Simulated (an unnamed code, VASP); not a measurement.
# BaF2 (Frankdicksonite) in two plane-wave programs, part 2 of 2

Aim: how closely do two programs agree when they are given the same cell, functional and k mesh?  The cell comes out of the VASP series on this material, whose earlier steps may have relaxed, scaled or displaced it; both programs get it as it stands.

VASP 6.6.1 and the unnamed code.

So far. Step 4 (Comparison): A further unnamed-code single point at VASP's end cell gives -1.19 GPa where VASP has -0.04 GPa.

## (6) VASP: relaxation of cell and atoms, PBEsol, spin-orbit coupling

Level of this step: PBEsol, spin-orbit coupling; plane waves and PAW (Ba_sv, F) (VASP).

The same cell, functional, mesh and smearing now go to VASP, with its own data sets and cutoff.

Contents of INCAR:

```
SYSTEM = BaF2
PREC = Accurate
ENCUT = 520
EDIFF = 1E-06
NELM = 100
ISMEAR = 0
SIGMA = 0.03
LREAL = .FALSE.
ALGO = Normal
GGA = PS
LNONCOLLINEAR = .TRUE.
MAGMOM = 0 0 0 0 0 0 0 0 0
NBANDS = 36
GGA_COMPAT = .FALSE.
LASPH = .TRUE.
LSORBIT = .TRUE.
LORBIT = 11
LWAVE = .FALSE.
LCHARG = .FALSE.
KPAR = 4
IBRION = 2
NSW = 50
ISIF = 3
EDIFFG = -0.006
```

Contents of POSCAR:

```
BaF2
1.0
    0.0000000000      3.0898869490      3.0898869490
    3.0898869490      0.0000000000      3.0898869490
    3.0898869490      3.0898869490      0.0000000000
Ba F
1 2
Direct
    0.0000000000      0.0000000000      0.0000000000
    0.7500000000      0.7500000000      0.7500000000
    0.2500000000      0.2500000000      0.2500000000
```

Contents of KPOINTS:

```
Automatic mesh
0
Gamma
6 6 6
0 0 0
```

The projector-augmented-wave data sets are Ba_sv and F (PBE family, release 64).

Launch:

```bash
$ mpirun -np 4 vasp_ncl
```

Numbers of over 12 decimals in the logs are rounded to 6 here.

Log:

```text
[banner, memory and clock lines left out]
running    4 mpi-ranks, on    1 nodes
[...]
[... a notice as in an earlier step ...]

 LDA part: xc-table for (Slater+PW92), standard interpolation
 POSCAR, INCAR and KPOINTS ok, starting setup
[...]
entering main loop
       N       E                     dE             d eps       ncg     rms          rms(c)
DAV:   1     0.163529696776E+03    0.16353E+03   -0.12386E+04  1152   0.124E+03
DAV:   2    -0.829302659187E+01   -0.17182E+03   -0.16262E+03  1548   0.285E+02
DAV:   3    -0.189821391701E+02   -0.10689E+02   -0.10615E+02  1432   0.706E+01
DAV:   4    -0.193465469123E+02   -0.36441E+00   -0.36416E+00  1676   0.106E+01
[...]
DAV:  12    -0.178339490458E+02   -0.27719E-04   -0.47453E-05  1352   0.579E-02    0.170E-02
DAV:  13    -0.178339604184E+02   -0.11373E-04   -0.35074E-05  1232   0.429E-02    0.974E-04
DAV:  14    -0.178339608303E+02   -0.41187E-06   -0.78992E-07  1060   0.715E-03
   1 F= -.17833961E+02 E0= -.17833961E+02  d E =-.178340E+02  mag=     0.0000     0.0000     0.0000
[...]
N       E                     dE             d eps       ncg     rms          rms(c)
DAV:   1    -0.178343131787E+02   -0.35276E-03   -0.66498E-03  1248   0.692E-01    0.149E-01
DAV:   2    -0.178339996190E+02    0.31356E-03   -0.13353E-03  1248   0.285E-01    0.256E-02
DAV:   3    -0.178339754922E+02    0.24127E-04   -0.51532E-05  1264   0.607E-02    0.144E-02
DAV:   4    -0.178339691023E+02    0.63899E-05   -0.31486E-05  1476   0.357E-02    0.429E-03
DAV:   5    -0.178339696783E+02   -0.57603E-06   -0.12395E-06  1048   0.760E-03
   2 F= -.17833970E+02 E0= -.17833970E+02  d E =-.884801E-05  mag=     0.0000    -0.0000     0.0000
 trial-energy change:   -0.000009  1 .order   -0.000014   -0.000031    0.000002
 step:   0.7364(harm=  0.9272)  dis= 0.00000  next Energy=   -17.833970 (dE=-0.927E-05)
 reached required accuracy - stopping structural energy minimisation
```

Parts of OUTCAR (step 6):

```text
  Total        0.0019949      0.0019949      0.0019949     -0.0000000      0.0000000     -0.0000000
  in kB        0.0542381      0.0542381      0.0542381     -0.0000000      0.0000000     -0.0000000
  external PRESSURE =       0.0542381 kB  Pullay stress =       0.0000000 kB

 POSITION                                       TOTAL-FORCE (eV/Angst)
 -----------------------------------------------------------------------------------
      6.17725      3.08862      3.08862        -0.000000     -0.000000      0.000000
      4.63294      4.63294      4.63294        -0.000000     -0.000000     -0.000000
      1.54431      1.54431      1.54431         0.000000      0.000000      0.000000
 -----------------------------------------------------------------------------------
    total drift:                               -0.000000     -0.000000     -0.000000

  FREE ENERGIE OF THE ION-ELECTRON SYSTEM (eV)
  ---------------------------------------------------
  free  energy   TOTEN  =       -17.8339696783 eV

  energy  without entropy=      -17.8339696783  energy(sigma->0) =      -17.83396968

 magnetization (x)
# of ion       s       p       d       tot
------------------------------------------
    1        0.000   0.000   0.000   0.000
    2        0.000  -0.000   0.000  -0.000
    3        0.000  -0.000   0.000   0.000
--------------------------------------------------
tot          0.000  -0.000   0.000   0.000

 magnetization (y)
# of ion       s       p       d       tot
------------------------------------------
    1        0.000   0.000   0.000   0.000
    2        0.000   0.000   0.000   0.000
    3        0.000   0.000   0.000   0.000
--------------------------------------------------
tot          0.000   0.000   0.000   0.000

 magnetization (z)
# of ion       s       p       d       tot
------------------------------------------
    1        0.000  -0.000   0.000   0.000
    2        0.000   0.000   0.000   0.000
    3        0.000   0.000   0.000   0.000
--------------------------------------------------
tot          0.000  -0.000   0.000   0.000

[... 1 part as in an earlier step ...]

[... 3 further parts left out ...]
[key lines of the parts left out:]
E-fermi :  -1.9176
```

## (7) Side by side

What differs besides the data sets and the points named for the pairs above, as far as they apply: spin-orbit coupling enters by fully relativistic files in the unnamed code and inside the spheres in VASP. Total energies have different zeros and are not compared.

The two programs side by side:

| quantity | unnamed code | VASP | difference |
| --- | --- | --- | --- |
| volume (Å³) | 57.80 | 58.93 | -1.92 % |
| edge a after relaxation, in the typed setting (Å) | 4.340 | 4.368 | -0.65 % |

The walks stopped with -0.01 GPa left in the unnamed code and 0.01 GPa in VASP; each walk ends within a tolerance, so the volume difference is uncertain by about these residues over the bulk modulus, most in soft cells.

A further unnamed-code single point at VASP's end cell gives -1.15 GPa where VASP has 0.01 GPa.

## (8) Outcome

```
difference in volume (relaxation of cell and atoms, PBEsol)                      : -2.0 %
difference in volume (relaxation of cell and atoms, PBEsol, spin-orbit coupling) : -1.9 %
```

In words: The difference in volume is -2.0 % (relaxation of cell and atoms, PBEsol), beyond the 1.2 % picked in this series as the mark of a large difference, as far as the stopping tolerances let one tell. A pressure difference of -1.15 GPa at VASP's end cell goes with -2.0 % of volume. A pressure difference of -1.15 GPa at VASP's end cell goes with -1.9 % of volume. Differences of this kind measure data sets and numerical settings, not the functional's error against experiment.

[Lines on the potential files, build, host, timing and source positions are cut from VASP's logs without a mark.]

[Logs are printed without paths, hosts, clocks, repeated set-up lines and the standing remarks that a program may print on its own settings, such as how far it seeks lower states.]

[Hosts, paths, dates, database ids (printed as entryN), source tags and the programs' standing remarks are cut or masked in the printed files.]
